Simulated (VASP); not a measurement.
# Na3Mn2SbO6 (C2/m) in VASP: electric field gradients with PBEsol+U

Aim: the electric field gradients of Na3Mn2SbO6 with PBEsol+U.

Program: VASP 6.6.1. These are calculated values, not measurements. Logs are shortened: lines on timing, memory, paths and dates and some standing lists are left out, and cuts for length are marked.

### 1 The cell of the first run

Symmetry: C2/m, No. 12, monoclinic system. The conventional cell has a = 5.490 Å, b = 9.484 Å, c = 5.711 Å, α = 90.00°, β = 108.99°, γ = 90.00°. Within 2.7 Å of Sb (site symmetry 2/m) lie 6 O at 2.02 to 2.03 Å. Within 2.9 Å of Mn (site symmetry 2) lie 6 O at 2.21 to 2.22 Å. Na (site symmetry 2) has 6 O at 2.36 to 2.49 Å within 3.1 Å. Na (site symmetry 2/m) has 6 O at 2.35 to 2.54 Å within 3.1 Å. Within 2.7 Å of O (site symmetry m) lie 1 Sb at 2.02 Å and 2 Mn at 2.21 Å and 3 Na at 2.38 to 2.54 Å. O (site symmetry 1) has 1 Sb at 2.03 Å and 2 Mn at 2.21 to 2.22 Å and 3 Na at 2.35 to 2.49 Å within 2.7 Å.

### 2 Electric field gradients, PBEsol+U, collinear spin, ferromagnetic start

Input file INCAR:

```
  PREC = Accurate
  ENCUT = 520
  EDIFF = 1E-8
  ISMEAR = -1
  SIGMA = 0.02
  LREAL = False
  LASPH = True
  NELM = 150
  ALGO = Normal
  ISIF = 2
  LWAVE = False
  LCHARG = False
  ISPIN = 2
  MAGMOM = 0 5 5 0 0 0 0 0 0 0 0 0
  LORBIT = 11
  LMAXMIX = 4
  LDAU = True
  LDAUTYPE = 2
  LDAUL = -1 2 -1 -1
  LDAUU = 0 3.9 0 0
  LDAUJ = 0 0 0 0
  LDAUPRINT = 1
  GGA = PS
  LEFG = True
  NBANDS = 60
  KPAR = 4
```

Input file KPOINTS:

```
Automatic mesh
0
Gamma
  5 5 5
```

Input file POSCAR:

```
Na3Mn2SbO6
1.0
    2.7449350000     -4.7420500000      0.0000000000
    2.7449350000      4.7420500000      0.0000000000
   -1.8579111560      0.0000000000      5.4002356380
Sb Mn Na O
1 2 3 6
Direct
    0.0000000000      0.0000000000      0.0000000000
    0.6665218396      0.3334781604      0.0000000000
    0.3334781604      0.6665218396      0.0000000000
    0.8296004317      0.1703995683      0.5000000000
    0.1703995683      0.8296004317      0.5000000000
    0.5000000000      0.5000000000      0.5000000000
    0.2362214016      0.2362214016      0.7927110533
    0.7637785984      0.7637785984      0.2072889467
    0.6229888271      0.9302085867      0.7898534282
    0.0697914133      0.3770111729      0.2101465718
    0.3770111729      0.0697914133      0.2101465718
    0.9302085867      0.6229888271      0.7898534282
```

Potentials or basis: VASP PAW PBE potentials, release 64 (Sb, Mn_pv, Na_pv, O).

Launch:

```sh
> cat potpaw_PBE.64/Sb/POTCAR potpaw_PBE.64/Mn_pv/POTCAR potpaw_PBE.64/Na_pv/POTCAR potpaw_PBE.64/O/POTCAR > POTCAR
> mpirun -np 4 vasp_std > vasp.out
```

OUTCAR:

```text
PREC = Accurate
   ENCUT = 520
   EDIFF = 1E-8
   ISMEAR = -1
   LREAL = False
   LASPH = True
   NELM = 150
   ISIF = 2
   ISPIN = 2
   LORBIT = 11
   GGA = PS

 ion  position               nearest neighbor table
   1  0.000  0.000  0.000-   7 2.02   8 2.02   9 2.03  10 2.03  11 2.03  12 2.03   2 3.16   3 3.16
                             2 3.17   3 3.17   2 3.17   3 3.17   6 3.25   6 3.25   5 3.28   5 3.28
   2  0.667  0.333  0.000-   7 2.21   8 2.21   9 2.21  10 2.21  11 2.22  12 2.22   3 3.16   1 3.16
                             1 3.17   1 3.17   3 3.17   3 3.17
   3  0.333  0.667  0.000-   7 2.21   8 2.21  11 2.21  12 2.21   9 2.22  10 2.22   2 3.16   1 3.16
                             1 3.17   1 3.17   2 3.17   2 3.17
   4  0.830  0.170  0.500-   9 2.36  10 2.36   1 3.28   1 3.28
   5  0.170  0.830  0.500-  11 2.36  12 2.36   1 3.28   1 3.28
   6  0.500  0.500  0.500-   9 2.35  10 2.35  11 2.35  12 2.35   1 3.25   1 3.25
   7  0.236  0.236  0.793-   1 2.02   2 2.21   3 2.21
   8  0.764  0.764  0.207-   1 2.02   2 2.21   3 2.21
   9  0.623  0.930  0.790-   1 2.03   2 2.21   3 2.22   6 2.35   4 2.36
  10  0.070  0.377  0.210-   1 2.03   2 2.21   3 2.22   6 2.35   4 2.36
  11  0.377  0.070  0.210-   1 2.03   3 2.21   2 2.22   6 2.35   5 2.36
  12  0.930  0.623  0.790-   1 2.03   3 2.21   2 2.22   6 2.35   5 2.36

  LATTYP: Found a base centered monoclinic cell.
 ALAT       =     5.4898700000
 B/A-ratio  =     1.7275636764
 C/A-ratio  =     1.0402614269
 COS(beta)  =    -0.3253272087

  Lattice vectors:

 A1 = (   2.7449350000,  -4.7420500000,   0.0000000000)
 A2 = (   2.7449350000,   4.7420500000,   0.0000000000)
 A3 = (  -1.8579111560,   0.0000000000,   5.4002356380)

Analysis of symmetry for initial positions (statically):
=====================================================================
 Subroutine PRICEL returns:
 Original cell was already a primitive cell.

 Routine SETGRP: Setting up the symmetry group for a
 base centered monoclinic supercell.

 Subroutine GETGRP returns: Found  4 space group operations
 (whereof  4 operations were pure point group operations)
 out of a pool of  4 trial point group operations.

The static configuration has the point symmetry C_2h.

Analysis of symmetry for dynamics (positions and initial velocities):
=====================================================================
 Subroutine PRICEL returns:
 Original cell was already a primitive cell.

 Routine SETGRP: Setting up the symmetry group for a
 base centered monoclinic supercell.

 Subroutine GETGRP returns: Found  4 space group operations
 (whereof  4 operations were pure point group operations)
 out of a pool of  4 trial point group operations.

The dynamic configuration has the point symmetry C_2h.

Analysis of structural, dynamic, and magnetic symmetry:
=====================================================================
 Subroutine PRICEL returns:
 Original cell was already a primitive cell.

 Routine SETGRP: Setting up the symmetry group for a
 base centered monoclinic supercell.

 Subroutine GETGRP returns: Found  4 space group operations
 (whereof  4 operations were pure point group operations)
 out of a pool of  4 trial point group operations.

The overall configuration has the point symmetry C_2h.

 Subroutine INISYM returns: Found  4 space group operations
 (whereof  4 operations are pure point group operations),
 and found     1 'primitive' translations

----------------------------------------------------------------------------------------

                                     Primitive cell

  volume of cell :     140.5856

  direct lattice vectors                    reciprocal lattice vectors
     2.744935000 -4.742050000  0.000000000     0.182153676 -0.105439631  0.062668626
     2.744935000  4.742050000  0.000000000     0.182153676  0.105439631  0.062668626
    -1.857911156  0.000000000  5.400235638     0.000000000  0.000000000  0.185177105

  length of vectors
     5.479206727  5.479206727  5.710900000     0.219601534  0.219601534  0.185177105

  position of ions in fractional coordinates (direct lattice)
     0.000000000  0.000000000  0.000000000
     0.666521840  0.333478160  0.000000000
     0.333478160  0.666521840  0.000000000
     0.829600432  0.170399568  0.500000000
     0.170399568  0.829600432  0.500000000
     0.500000000  0.500000000  0.500000000
     0.236221402  0.236221402  0.792711053
     0.763778598  0.763778598  0.207288947
     0.622988827  0.930208587  0.789853428
     0.069791413  0.377011173  0.210146572
     0.377011173  0.069791413  0.210146572
[... 197 lines left out ...]

 number of electron      87.9999968 magnetization       9.9999979

 Free energy of the ion-electron system (eV)
  ---------------------------------------------------
  ext. energy  EPLUGINS =         0.00000000
  ---------------------------------------------------
  free energy    TOTEN  =       -76.24893694 eV

  energy without entropy =      -76.24893694  energy(sigma->0) =      -76.24893694

 E-fermi :   5.2816     XC(G=0): -10.8418

 val. band max:        4.6780036052   @ k =   0.2000   0.2000   0.4000
 cond. band min:       5.8496903634   @ k =   0.0000   0.0000   0.0000
 fundamental gap:      1.1716867582
 Fermi energy:         5.2815695777

 spin component 1

 k-point     1 :       0.0000    0.0000    0.0000
  band No.  band energies     occupation
      1     -44.1101      1.00000
      2     -44.1054      1.00000
      3     -44.0504      1.00000
      4     -44.0467      1.00000
      5     -44.0300      1.00000
      6     -44.0254      1.00000
[... 2825 lines left out ...]
     55      12.5217      0.00000
     56      12.9310      0.00000

 [... further k-points ...]

 [bands above 56 left out]

------------------------ aborting loop because EDIFF is reached ----------------------------------------

  FORCE on cell =-STRESS in cart. coord.  units (eV):
  Direction    XX          YY          ZZ          XY          YZ          ZX
  --------------------------------------------------------------------------------------
  -------------------------------------------------------------------------------------
  Total        0.8556009      0.9410668      0.2013771      0.0000000      0.0000000      0.0457406
  in kB        9.7508153     10.7248226      2.2949847      0.0000000      0.0000000      0.5212800
  external PRESSURE =       7.5902075 kB  Pullay stress =       0.0000000 kB

 VOLUME and BASIS-vectors are now :
 -----------------------------------------------------------------------------
  energy-cutoff  :      520.00
  volume of cell :      140.59
      direct lattice vectors                 reciprocal lattice vectors
     2.744935000 -4.742050000  0.000000000     0.182153676 -0.105439631  0.062668626
     2.744935000  4.742050000  0.000000000     0.182153676  0.105439631  0.062668626
    -1.857911156  0.000000000  5.400235638     0.000000000  0.000000000  0.185177105

 POSITION                                       TOTAL-FORCE (eV/Angst)
 -----------------------------------------------------------------------------------
      0.00000      0.00000      0.00000        -0.000000      0.000000      0.000000
      2.74493     -1.57931      0.00000        -0.000000      0.018346      0.000000
      2.74493      1.57931      0.00000        -0.000000     -0.018346      0.000000
      1.81598     -3.12596      2.70012        -0.000000      0.027915      0.000000
      1.81598      3.12596      2.70012        -0.000000     -0.027915      0.000000
      1.81598      0.00000      2.70012        -0.000000      0.000000      0.000000
     -0.17596      0.00000      4.28083         0.060863      0.000000      0.039925
      3.80792      0.00000      1.11941        -0.060863      0.000000     -0.039925
      2.79595      1.45685      4.26539        -0.032044      0.057692      0.005239
      0.83601      1.45685      1.13484         0.032044      0.057692     -0.005239
      0.83601     -1.45685      1.13484         0.032044     -0.057692     -0.005239
      2.79595     -1.45685      4.26539        -0.032044     -0.057692      0.005239
 -----------------------------------------------------------------------------------
    total drift:                                0.000000     -0.000000     -0.000000

  FREE ENERGIE OF THE ION-ELECTRON SYSTEM (eV)
  ---------------------------------------------------
  free  energy   TOTEN  =       -76.2489369389 eV

  energy  without entropy=      -76.2489369389  energy(sigma->0) =      -76.24893694

 Electric field gradients (V/A^2)
---------------------------------------------------------------------
 ion       V_xx      V_yy      V_zz      V_xy      V_xz      V_yz
---------------------------------------------------------------------
   1     -12.569    -1.451    14.019    -0.000     6.257    -0.000
   2     -11.174   -14.640    25.814     0.000    -2.691     0.000
   3     -11.174   -14.640    25.814     0.000    -2.691    -0.000
   4       3.241     5.291    -8.532     0.000     5.472    -0.000
   5       3.241     5.291    -8.532    -0.000     5.472    -0.000
   6       7.022     1.529    -8.550     0.000   -11.898    -0.000
   7      46.933   -31.236   -15.697     0.000   -47.276     0.000
   8      46.933   -31.236   -15.697    -0.000   -47.276     0.000
   9     -12.956    25.382   -12.427   -32.787    23.245   -39.864
  10     -12.956    25.382   -12.427    32.787    23.245    39.864
  11     -12.956    25.382   -12.427   -32.787    23.245   -39.864
  12     -12.956    25.382   -12.427    32.787    23.245    39.864
---------------------------------------------------------------------

 Electric field gradients after diagonalization (V/A^2)
 (convention: |V_zz| > |V_xx| > |V_yy|)
----------------------------------------------------------------------
 ion       V_xx      V_yy      V_zz     asymmetry (V_yy - V_xx)/ V_zz
----------------------------------------------------------------------
   1     -13.968    -1.451    15.418       0.812
   2     -14.640   -11.369    26.009       0.126
   3     -14.640   -11.369    26.009       0.126
   4       5.391     5.291   -10.682       0.009
   5       5.391     5.291   -10.682       0.009
   6      13.455     1.529   -14.983       0.796
   7     -41.089   -31.236    72.325       0.136
   8     -41.089   -31.236    72.325       0.136
   9     -38.266   -31.754    70.020       0.093
  10     -38.266   -31.754    70.020       0.093
  11     -38.266   -31.754    70.020       0.093
  12     -38.266   -31.754    70.020       0.093
----------------------------------------------------------------------

           NMR quadrupolar parameters

 Cq : quadrupolar parameter    Cq=e*Q*V_zz/h
 eta: asymmetry parameters     (V_yy - V_xx)/ V_zz
 Q  : nuclear electric quadrupole moment in mb (millibarn)
----------------------------------------------------------------------
 ion       Cq(MHz)       eta       Q (mb)
----------------------------------------------------------------------
   1       0.037       0.812       1.000
   2       0.063       0.126       1.000
   3       0.063       0.126       1.000
   4      -0.026       0.009       1.000
   5      -0.026       0.009       1.000
   6      -0.036       0.796       1.000
   7       0.175       0.136       1.000
   8       0.175       0.136       1.000
   9       0.169       0.093       1.000
  10       0.169       0.093       1.000
  11       0.169       0.093       1.000
  12       0.169       0.093       1.000
----------------------------------------------------------------------

 total charge

# of ion       s       p       d       tot
------------------------------------------
    1        0.948   1.063   0.279   2.290
    2        0.214   6.192   4.954  11.360
    3        0.214   6.192   4.954  11.360
    4        0.062   6.002   0.000   6.064
    5        0.062   6.002   0.000   6.064
    6        0.063   6.003   0.000   6.067
    7        1.558   3.445   0.000   5.003
    8        1.558   3.445   0.000   5.003
    9        1.557   3.446   0.000   5.003
   10        1.557   3.446   0.000   5.003
   11        1.557   3.446   0.000   5.003
   12        1.557   3.446   0.000   5.003
--------------------------------------------------
tot         10.908  52.128  10.186  73.223

 magnetization (x)

# of ion       s       p       d       tot
------------------------------------------
    1        0.011   0.008  -0.001   0.018
    2        0.026   0.026   4.541   4.593
    3        0.026   0.026   4.541   4.593
    4        0.001   0.001   0.000   0.002
    5        0.001   0.001   0.000   0.002
    6        0.002   0.001   0.000   0.003
    7        0.007   0.041   0.000   0.048
    8        0.007   0.041   0.000   0.048
    9        0.007   0.040   0.000   0.048
   10        0.007   0.040   0.000   0.048
   11        0.007   0.040   0.000   0.048
   12        0.007   0.040   0.000   0.048
--------------------------------------------------
tot          0.110   0.305   9.081   9.497
```

Run time: 4.2 min. Hardware: 4 MPI ranks of Intel Xeon 6975P-C (Granite Rapids), shared host; peak memory 0.64 GiB.

Results:

```
Free energy                                           : -76.2489 eV
Pressure                                              : 0.8 GPa
Largest force                                         : 0.073 eV/Å
Band gap on the k mesh                                : 1.17 eV, indirect (least direct gap 1.22 eV)
Net moment                                            : 10.00 μB per cell
Site moments                                          : Sb +0.02; Mn +4.59; Na +0.00; O +0.05 μB
Valence electrons inside the program's atomic spheres : Sb 2.29; Mn 11.36; Na 6.06, 6.07; O 5.00
```

Forces in eV/Å, atoms in the order of the input:
```
Sb   0.000  0.000  0.000
Mn   0.000  0.018  0.000
Mn   0.000 -0.018  0.000
Na   0.000  0.028  0.000
Na   0.000 -0.028  0.000
Na   0.000  0.000  0.000
O    0.061  0.000  0.040
O   -0.061  0.000 -0.040
O   -0.032  0.058  0.005
O    0.032  0.058 -0.005
O    0.032 -0.058 -0.005
O   -0.032 -0.058  0.005
```

Levels at points of the mesh, in eV from the valence-band top:
Spin up:
| k point | band 45 | band 46 | band 47 | band 48 | band 49 | band 50 | band 51 | band 52 | band 53 | band 54 |
| --- | --- | --- | --- | --- | --- | --- | --- | --- | --- | --- |
| (0.00, 0.00, 0.00) | -1.66 | -0.46 | -0.31 | -0.10 | -0.05 | 1.17 | 4.91 | 5.39 | 7.33 | 7.49 |
Spin down:
```csv
k point,band 37,band 38,band 39,band 40,band 41,band 42
"(0.00, 0.00, 0.00)",-2.02,-2.02,-1.97,1.28,4.56,4.64
```

Electric field gradients, principal values (V/Å²):
```csv
atom,least,middle,greatest (by size)
1 Sb,-1.451,-13.968,15.418
2 Mn,-11.369,-14.640,26.009
3 Mn,-11.369,-14.640,26.009
4 Na,5.291,5.391,-10.682
5 Na,5.291,5.391,-10.682
6 Na,1.529,13.455,-14.983
7 O,-31.236,-41.089,72.325
8 O,-31.236,-41.089,72.325
9 O,-31.754,-38.266,70.020
10 O,-31.754,-38.266,70.020
11 O,-31.754,-38.266,70.020
12 O,-31.754,-38.266,70.020
```

Eigenvalues of the final occupation matrices:
```csv
site,spin,trace,eigenvalues
site 2 d,1,4.76,0.93 0.94 0.94 0.98 0.98
site 2 d,2,0.21,0.02 0.02 0.02 0.08 0.08
site 3 d,1,4.76,0.93 0.94 0.94 0.98 0.98
site 3 d,2,0.21,0.02 0.02 0.02 0.08 0.08
```

Caveat: without QUAD_EFG the Cq values of the log hold for a quadrupole moment of 1 mb, not for the nuclei; the PAW data sets were made with another functional, which shifts forces and pressure a little; spin-orbit coupling is left out, which moves the levels of the heavy elements; only a ferromagnetic start was run, and an antiferromagnetic order may lie lower in energy.
